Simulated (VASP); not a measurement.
# ZnCu2SnSe4: molecular dynamics, part 2 of 3

Aim: follow ZnCu2SnSe4 in time and read averages from the run. The start is a computed cell from the Materials Project.

VASP 6.6.1; r2SCAN, no spin polarisation; plane waves and PAW (Sn, Se, Zn, Cu).

So far. Step 2 (Relax the host): The run ended after 5 ionic steps, 0.052 eV below its first step, once forces and stress met EDIFFG = -0.02.

## 3. Molecular dynamics

System of this step: ZnCu2SnSe4. It takes space group I-4 (No. 82, tetragonal). The conventional cell has a = 5.700 Å, b = 5.700 Å, c = 11.352 Å, α = 90.00°, β = 90.00°, γ = 90.00°. Nearest to Sn lie 4 Se at 2.58 Å. Se has 2 Cu at 2.41 Å and 1 Zn at 2.46 Å and 1 Sn at 2.58 Å nearest. Nearest to Zn lie 4 Se at 2.46 Å. Nearest to Cu lie 4 Se at 2.41 Å. Nearest to Cu lie 4 Se at 2.41 Å. Farther neighbours and most contacts between anions are not listed.

Few k-points, a looser threshold and, at fixed cell, a modest cutoff make many steps affordable, at some cost in the accuracy of forces and more in that of pressure. The electronic smearing is set to the highest ionic temperature of the stage, and to no less than 300 K.

INCAR reads:

```
SYSTEM = ZnCu2SnSe4
PREC = Normal
ENCUT = 260
EDIFF = 1E-04
NELM = 120
ISMEAR = -1
SIGMA = 0.0517
LREAL = Auto
ALGO = Normal
METAGGA = R2SCAN
LASPH = .TRUE.
NBANDS = 148
LWAVE = .FALSE.
LCHARG = .FALSE.
KPAR = 4
IBRION = 0
NSW = 150
POTIM = 2
TEBEG = 600
TEEND = 600
ISYM = 0
ISIF = 2
NELMIN = 4
MAXMIX = 40
NBLOCK = 1
RANDOM_SEED = 724283 0 0
NWRITE = 1
MDALGO = 1
ANDERSEN_PROB = 0
```

POSCAR reads:

```
ZnCu2SnSe4
1.0
    0.0000000000      0.0000000000     11.3516051664
    5.6995949826     -5.6995934714      0.0000000000
    5.6995934714      5.6995949826    -11.3516051664
Sn Se Zn Cu
4 16 4 8
Direct
    0.5000000000      0.0000000000      0.0000000000
    0.5000000000      0.0000000000      0.5000000000
    0.0000000000      0.5000000000      0.0000000000
    0.0000000000      0.5000000000      0.5000000000
    0.6262576120      0.2627541826      0.4963997962
    0.6262576120      0.2627541826      0.9963997962
    0.1262576120      0.7627541826      0.4963997962
    0.1262576120      0.7627541826      0.9963997962
    0.6334580194      0.7372458175      0.0036002038
    0.6334580194      0.7372458175      0.5036002037
    0.1334580195      0.2372458175      0.0036002037
    0.1334580195      0.2372458175      0.5036002038
    0.1073880017      0.9963997963      0.2372458174
    0.1073880017      0.9963997963      0.7372458174
    0.6073880017      0.4963997963      0.2372458174
    0.6073880017      0.4963997963      0.7372458174
    0.6328963669      0.0036002037      0.2627541826
    0.6328963668      0.0036002038      0.7627541826
    0.1328963669      0.5036002038      0.2627541826
    0.1328963668      0.5036002038      0.7627541826
    0.5000000000      0.7500000000      0.2500000000
    0.5000000000      0.7500000000      0.7500000000
    0.0000000000      0.2500000000      0.2500000000
    0.0000000000      0.2500000000      0.7500000000
    0.0000000000      0.0000000000      0.0000000000
    0.0000000000      0.0000000000      0.5000000000
    0.5000000000      0.5000000000      0.0000000000
    0.5000000000      0.5000000000      0.5000000000
    0.5000000000      0.2500000000      0.2500000000
    0.5000000000      0.2500000000      0.7500000000
    0.0000000000      0.7500000000      0.2500000000
    0.0000000000      0.7500000000      0.7500000000
```

KPOINTS reads:

```
Automatic mesh
0
Gamma
2 2 2
0 0 0
```

PAW data sets: Sn, Se, Zn and Cu (PBE family, release 64).

The run is started by

```bash
$ mpirun -np 4 vasp_std
```

The program printed:

```text
[banner, memory and clock lines left out]
running    4 mpi-ranks, on    1 nodes
 distrk:  each k-point on    1 cores,    4 groups
 distr:  one band on    1 cores,    1 groups

 POSCAR found type information on POSCAR SnSeZnCu
 POSCAR found :  4 types and      32 ions
 [... a notice as in an earlier step ...]

 LDA part: xc-table for (None), standard interpolation
 POSCAR, INCAR and KPOINTS ok, starting setup
 FFT: planning ... GRIDC
 FFT: planning ... GRID_SOFT
 FFT: planning ... GRID
 WAVECAR not read
 prediction of wavefunctions initialized - no I/O
 entering main loop
       N       E                     dE             d eps       ncg     rms          rms(c)
DAV:   1     0.131111001070E+04    0.13111E+04   -0.69056E+04  2368   0.105E+03
DAV:   2    -0.250341386906E+03   -0.15615E+04   -0.14984E+04  2412   0.311E+02
DAV:   3    -0.492061502022E+03   -0.24172E+03   -0.23411E+03  2944   0.137E+02
DAV:   4    -0.510383966778E+03   -0.18322E+02   -0.18022E+02  3216   0.400E+01
DAV:   5    -0.510965707739E+03   -0.58174E+00   -0.57973E+00  3176   0.687E+00    0.254E+01
DAV:   6    -0.472878893590E+03    0.38087E+02   -0.16574E+02  3080   0.105E+02    0.212E+01
DAV:   7    -0.464084035012E+03    0.87949E+01   -0.35625E+01  3296   0.707E+01    0.116E+01
DAV:   8    -0.465483406143E+03   -0.13994E+01   -0.23351E+01  3680   0.367E+01    0.875E+00
DAV:   9    -0.464616567130E+03    0.86684E+00   -0.76035E+00  3368   0.250E+01    0.172E+00
DAV:  10    -0.464608886054E+03    0.76811E-02   -0.48288E-01  3232   0.715E+00    0.528E-01
DAV:  11    -0.464617915917E+03   -0.90299E-02   -0.78304E-02  3384   0.269E+00    0.431E-01
DAV:  12    -0.464619050978E+03   -0.11351E-02   -0.10016E-02  3448   0.144E+00    0.170E-01
DAV:  13    -0.464620281871E+03   -0.12309E-02   -0.25120E-03  2968   0.213E-01    0.903E-02
DAV:  14    -0.464620408508E+03   -0.12664E-03   -0.79346E-04  2312   0.396E-01    0.433E-02
DAV:  15    -0.464620381084E+03    0.27424E-04   -0.29703E-04  1760   0.164E-01
      1 T=   600. E= -.46221737E+03 F= -.46462038E+03 E0= -.46460815E+03  EK= 0.24030E+01 SP= 0.00E+00 SK= 0.00E+00
 bond charge predicted
       N       E                     dE             d eps       ncg     rms          rms(c)
DAV:   1    -0.464583793436E+03    0.36615E-01   -0.72004E+00  2412   0.707E+00    0.584E-01
DAV:   2    -0.464610471282E+03   -0.26678E-01   -0.16036E-01  3344   0.150E+00    0.233E-01
DAV:   3    -0.464610120413E+03    0.35087E-03   -0.54679E-03  3192   0.671E-01    0.172E-01
DAV:   4    -0.464610127131E+03   -0.67186E-05   -0.87190E-04  2360   0.526E-01
      2 T=   598. E= -.46221507E+03 F= -.46461013E+03 E0= -.46459761E+03  EK= 0.23951E+01 SP= 0.00E+00 SK= 0.00E+00
[... from here on, the cycles between the ionic steps are left out ...]
      3 T=   592. E= -.46221322E+03 F= -.46458559E+03 E0= -.46457268E+03  EK= 0.23724E+01 SP= 0.00E+00 SK= 0.00E+00
      5 T=   569. E= -.46221350E+03 F= -.46449457E+03 E0= -.46448110E+03  EK= 0.22811E+01 SP= 0.00E+00 SK= 0.00E+00
      7 T=   534. E= -.46221454E+03 F= -.46435288E+03 E0= -.46433887E+03  EK= 0.21383E+01 SP= 0.00E+00 SK= 0.00E+00
      9 T=   488. E= -.46221634E+03 F= -.46417311E+03 E0= -.46415867E+03  EK= 0.19568E+01 SP= 0.00E+00 SK= 0.00E+00
     11 T=   438. E= -.46221731E+03 F= -.46397154E+03 E0= -.46395677E+03  EK= 0.17542E+01 SP= 0.00E+00 SK= 0.00E+00
     13 T=   386. E= -.46221803E+03 F= -.46376598E+03 E0= -.46375106E+03  EK= 0.15480E+01 SP= 0.00E+00 SK= 0.00E+00
     15 T=   338. E= -.46221948E+03 F= -.46357320E+03 E0= -.46355825E+03  EK= 0.13537E+01 SP= 0.00E+00 SK= 0.00E+00
     17 T=   296. E= -.46221969E+03 F= -.46340725E+03 E0= -.46339235E+03  EK= 0.11876E+01 SP= 0.00E+00 SK= 0.00E+00
     19 T=   265. E= -.46221981E+03 F= -.46328001E+03 E0= -.46326525E+03  EK= 0.10602E+01 SP= 0.00E+00 SK= 0.00E+00
     21 T=   244. E= -.46221879E+03 F= -.46319804E+03 E0= -.46318348E+03  EK= 0.97926E+00 SP= 0.00E+00 SK= 0.00E+00
     23 T=   236. E= -.46221783E+03 F= -.46316507E+03 E0= -.46315077E+03  EK= 0.94724E+00 SP= 0.00E+00 SK= 0.00E+00
     25 T=   240. E= -.46221709E+03 F= -.46317860E+03 E0= -.46316463E+03  EK= 0.96151E+00 SP= 0.00E+00 SK= 0.00E+00
     27 T=   252. E= -.46221660E+03 F= -.46322776E+03 E0= -.46321417E+03  EK= 0.10112E+01 SP= 0.00E+00 SK= 0.00E+00
     29 T=   270. E= -.46221621E+03 F= -.46329630E+03 E0= -.46328316E+03  EK= 0.10801E+01 SP= 0.00E+00 SK= 0.00E+00
     31 T=   288. E= -.46221603E+03 F= -.46337090E+03 E0= -.46335827E+03  EK= 0.11549E+01 SP= 0.00E+00 SK= 0.00E+00
     33 T=   306. E= -.46221590E+03 F= -.46344165E+03 E0= -.46342958E+03  EK= 0.12258E+01 SP= 0.00E+00 SK= 0.00E+00
     35 T=   321. E= -.46221643E+03 F= -.46350274E+03 E0= -.46349128E+03  EK= 0.12863E+01 SP= 0.00E+00 SK= 0.00E+00
     37 T=   332. E= -.46221692E+03 F= -.46354633E+03 E0= -.46353553E+03  EK= 0.13294E+01 SP= 0.00E+00 SK= 0.00E+00
     39 T=   337. E= -.46221725E+03 F= -.46356579E+03 E0= -.46355567E+03  EK= 0.13485E+01 SP= 0.00E+00 SK= 0.00E+00
     41 T=   334. E= -.46221757E+03 F= -.46355732E+03 E0= -.46354790E+03  EK= 0.13397E+01 SP= 0.00E+00 SK= 0.00E+00
     43 T=   325. E= -.46221826E+03 F= -.46351997E+03 E0= -.46351128E+03  EK= 0.13017E+01 SP= 0.00E+00 SK= 0.00E+00
     45 T=   308. E= -.46221911E+03 F= -.46345303E+03 E0= -.46344505E+03  EK= 0.12339E+01 SP= 0.00E+00 SK= 0.00E+00
     47 T=   284. E= -.46222009E+03 F= -.46336010E+03 E0= -.46335281E+03  EK= 0.11400E+01 SP= 0.00E+00 SK= 0.00E+00
     49 T=   257. E= -.46222106E+03 F= -.46324915E+03 E0= -.46324249E+03  EK= 0.10281E+01 SP= 0.00E+00 SK= 0.00E+00
     51 T=   226. E= -.46222194E+03 F= -.46312824E+03 E0= -.46312213E+03  EK= 0.90630E+00 SP= 0.00E+00 SK= 0.00E+00
     53 T=   196. E= -.46222282E+03 F= -.46300680E+03 E0= -.46300118E+03  EK= 0.78397E+00 SP= 0.00E+00 SK= 0.00E+00
     55 T=   168. E= -.46222378E+03 F= -.46289548E+03 E0= -.46289028E+03  EK= 0.67170E+00 SP= 0.00E+00 SK= 0.00E+00
     57 T=   145. E= -.46222484E+03 F= -.46280456E+03 E0= -.46279970E+03  EK= 0.57972E+00 SP= 0.00E+00 SK= 0.00E+00
     59 T=   128. E= -.46222594E+03 F= -.46274019E+03 E0= -.46273561E+03  EK= 0.51425E+00 SP= 0.00E+00 SK= 0.00E+00
     61 T=   120. E= -.46222704E+03 F= -.46270612E+03 E0= -.46270175E+03  EK= 0.47908E+00 SP= 0.00E+00 SK= 0.00E+00
     63 T=   118. E= -.46222812E+03 F= -.46270270E+03 E0= -.46269849E+03  EK= 0.47457E+00 SP= 0.00E+00 SK= 0.00E+00
     65 T=   124. E= -.46222920E+03 F= -.46272744E+03 E0= -.46272333E+03  EK= 0.49824E+00 SP= 0.00E+00 SK= 0.00E+00
     67 T=   136. E= -.46223025E+03 F= -.46277527E+03 E0= -.46277122E+03  EK= 0.54502E+00 SP= 0.00E+00 SK= 0.00E+00
     69 T=   152. E= -.46223135E+03 F= -.46283909E+03 E0= -.46283505E+03  EK= 0.60775E+00 SP= 0.00E+00 SK= 0.00E+00
     71 T=   169. E= -.46223229E+03 F= -.46291118E+03 E0= -.46290709E+03  EK= 0.67889E+00 SP= 0.00E+00 SK= 0.00E+00
     73 T=   188. E= -.46223325E+03 F= -.46298488E+03 E0= -.46298070E+03  EK= 0.75162E+00 SP= 0.00E+00 SK= 0.00E+00
     75 T=   204. E= -.46223424E+03 F= -.46305325E+03 E0= -.46304895E+03  EK= 0.81902E+00 SP= 0.00E+00 SK= 0.00E+00
     77 T=   219. E= -.46223487E+03 F= -.46311084E+03 E0= -.46310634E+03  EK= 0.87597E+00 SP= 0.00E+00 SK= 0.00E+00
     79 T=   229. E= -.46223503E+03 F= -.46315458E+03 E0= -.46314984E+03  EK= 0.91955E+00 SP= 0.00E+00 SK= 0.00E+00
     81 T=   237. E= -.46223532E+03 F= -.46318407E+03 E0= -.46317906E+03  EK= 0.94876E+00 SP= 0.00E+00 SK= 0.00E+00
     83 T=   242. E= -.46223554E+03 F= -.46320348E+03 E0= -.46319814E+03  EK= 0.96794E+00 SP= 0.00E+00 SK= 0.00E+00
     85 T=   245. E= -.46223572E+03 F= -.46321572E+03 E0= -.46321001E+03  EK= 0.98000E+00 SP= 0.00E+00 SK= 0.00E+00
     87 T=   246. E= -.46223589E+03 F= -.46322172E+03 E0= -.46321560E+03  EK= 0.98583E+00 SP= 0.00E+00 SK= 0.00E+00
     89 T=   247. E= -.46223614E+03 F= -.46322547E+03 E0= -.46321891E+03  EK= 0.98933E+00 SP= 0.00E+00 SK= 0.00E+00
     91 T=   248. E= -.46223589E+03 F= -.46323117E+03 E0= -.46322414E+03  EK= 0.99528E+00 SP= 0.00E+00 SK= 0.00E+00
     93 T=   252. E= -.46223573E+03 F= -.46324417E+03 E0= -.46323665E+03  EK= 0.10084E+01 SP= 0.00E+00 SK= 0.00E+00
     95 T=   257. E= -.46223572E+03 F= -.46326743E+03 E0= -.46325941E+03  EK= 0.10317E+01 SP= 0.00E+00 SK= 0.00E+00
     97 T=   266. E= -.46223584E+03 F= -.46330024E+03 E0= -.46329174E+03  EK= 0.10644E+01 SP= 0.00E+00 SK= 0.00E+00
     99 T=   276. E= -.46223607E+03 F= -.46334107E+03 E0= -.46333208E+03  EK= 0.11050E+01 SP= 0.00E+00 SK= 0.00E+00
    101 T=   287. E= -.46223642E+03 F= -.46338819E+03 E0= -.46337872E+03  EK= 0.11518E+01 SP= 0.00E+00 SK= 0.00E+00
    103 T=   300. E= -.46223659E+03 F= -.46343892E+03 E0= -.46342898E+03  EK= 0.12023E+01 SP= 0.00E+00 SK= 0.00E+00
    105 T=   313. E= -.46223688E+03 F= -.46349062E+03 E0= -.46348022E+03  EK= 0.12537E+01 SP= 0.00E+00 SK= 0.00E+00
    107 T=   325. E= -.46223707E+03 F= -.46354041E+03 E0= -.46352955E+03  EK= 0.13033E+01 SP= 0.00E+00 SK= 0.00E+00
    109 T=   337. E= -.46223710E+03 F= -.46358732E+03 E0= -.46357601E+03  EK= 0.13502E+01 SP= 0.00E+00 SK= 0.00E+00
    111 T=   347. E= -.46223686E+03 F= -.46362641E+03 E0= -.46361466E+03  EK= 0.13896E+01 SP= 0.00E+00 SK= 0.00E+00
    113 T=   354. E= -.46223608E+03 F= -.46365557E+03 E0= -.46364340E+03  EK= 0.14195E+01 SP= 0.00E+00 SK= 0.00E+00
    115 T=   360. E= -.46223511E+03 F= -.46367848E+03 E0= -.46366594E+03  EK= 0.14434E+01 SP= 0.00E+00 SK= 0.00E+00
    117 T=   365. E= -.46223402E+03 F= -.46369548E+03 E0= -.46368265E+03  EK= 0.14615E+01 SP= 0.00E+00 SK= 0.00E+00
    119 T=   367. E= -.46223255E+03 F= -.46370279E+03 E0= -.46368976E+03  EK= 0.14702E+01 SP= 0.00E+00 SK= 0.00E+00
    121 T=   366. E= -.46223074E+03 F= -.46369860E+03 E0= -.46368549E+03  EK= 0.14679E+01 SP= 0.00E+00 SK= 0.00E+00
    123 T=   363. E= -.46222910E+03 F= -.46368427E+03 E0= -.46367124E+03  EK= 0.14552E+01 SP= 0.00E+00 SK= 0.00E+00
    125 T=   359. E= -.46222774E+03 F= -.46366435E+03 E0= -.46365153E+03  EK= 0.14366E+01 SP= 0.00E+00 SK= 0.00E+00
    127 T=   353. E= -.46222674E+03 F= -.46364298E+03 E0= -.46363051E+03  EK= 0.14162E+01 SP= 0.00E+00 SK= 0.00E+00
    129 T=   348. E= -.46222603E+03 F= -.46362233E+03 E0= -.46361034E+03  EK= 0.13963E+01 SP= 0.00E+00 SK= 0.00E+00
    131 T=   344. E= -.46222583E+03 F= -.46360495E+03 E0= -.46359355E+03  EK= 0.13791E+01 SP= 0.00E+00 SK= 0.00E+00
    133 T=   341. E= -.46222574E+03 F= -.46359273E+03 E0= -.46358199E+03  EK= 0.13670E+01 SP= 0.00E+00 SK= 0.00E+00
    135 T=   340. E= -.46222571E+03 F= -.46358841E+03 E0= -.46357836E+03  EK= 0.13627E+01 SP= 0.00E+00 SK= 0.00E+00
    137 T=   341. E= -.46222583E+03 F= -.46359364E+03 E0= -.46358429E+03  EK= 0.13678E+01 SP= 0.00E+00 SK= 0.00E+00
    139 T=   345. E= -.46222602E+03 F= -.46360687E+03 E0= -.46359820E+03  EK= 0.13808E+01 SP= 0.00E+00 SK= 0.00E+00
    141 T=   349. E= -.46222671E+03 F= -.46362429E+03 E0= -.46361628E+03  EK= 0.13976E+01 SP= 0.00E+00 SK= 0.00E+00
    143 T=   353. E= -.46222773E+03 F= -.46364105E+03 E0= -.46363363E+03  EK= 0.14133E+01 SP= 0.00E+00 SK= 0.00E+00
    145 T=   355. E= -.46222868E+03 F= -.46365125E+03 E0= -.46364438E+03  EK= 0.14226E+01 SP= 0.00E+00 SK= 0.00E+00
    147 T=   354. E= -.46222968E+03 F= -.46365015E+03 E0= -.46364375E+03  EK= 0.14205E+01 SP= 0.00E+00 SK= 0.00E+00
    149 T=   350. E= -.46223037E+03 F= -.46363348E+03 E0= -.46362750E+03  EK= 0.14031E+01 SP= 0.00E+00 SK= 0.00E+00
 bond charge predicted
 prediction of wavefunctions
       N       E                     dE             d eps       ncg     rms          rms(c)
DAV:   1    -0.463618037481E+03    0.15443E-01   -0.14498E-03  1800   0.102E+00    0.205E-02
DAV:   2    -0.463618126696E+03   -0.89216E-04   -0.83148E-04  2656   0.760E-02    0.134E-02
DAV:   3    -0.463618132782E+03   -0.60857E-05   -0.29178E-05  1372   0.247E-02    0.119E-02
DAV:   4    -0.463618134888E+03   -0.21062E-05   -0.10562E-05  1280   0.163E-02
    150 T=   346. E= -.46223047E+03 F= -.46361813E+03 E0= -.46361233E+03  EK= 0.13877E+01 SP= 0.00E+00 SK= 0.00E+00
 bond charge predicted
 prediction of wavefunctions
 wavefunctions rotated
```

Wall time 1.7 h (4 MPI ranks of Intel Xeon 6975P-C (Granite Rapids), shared host); peak memory 3.1 GiB; 6.6 h of CPU time.

(Part 2 of 3 ends here.)

[Lines on the potential files, build, host, timing and source positions are cut from VASP's logs without a mark.]

[Logs are printed without paths, hosts, clocks, repeated set-up lines and the standing remarks that a program may print on its own settings, such as how far it seeks lower states.]

[Hosts, paths, dates, database ids (printed as entryN), source tags and the programs' standing remarks are cut or masked in the printed files.]

[Runs that stopped without an error message from VASP are left out.]
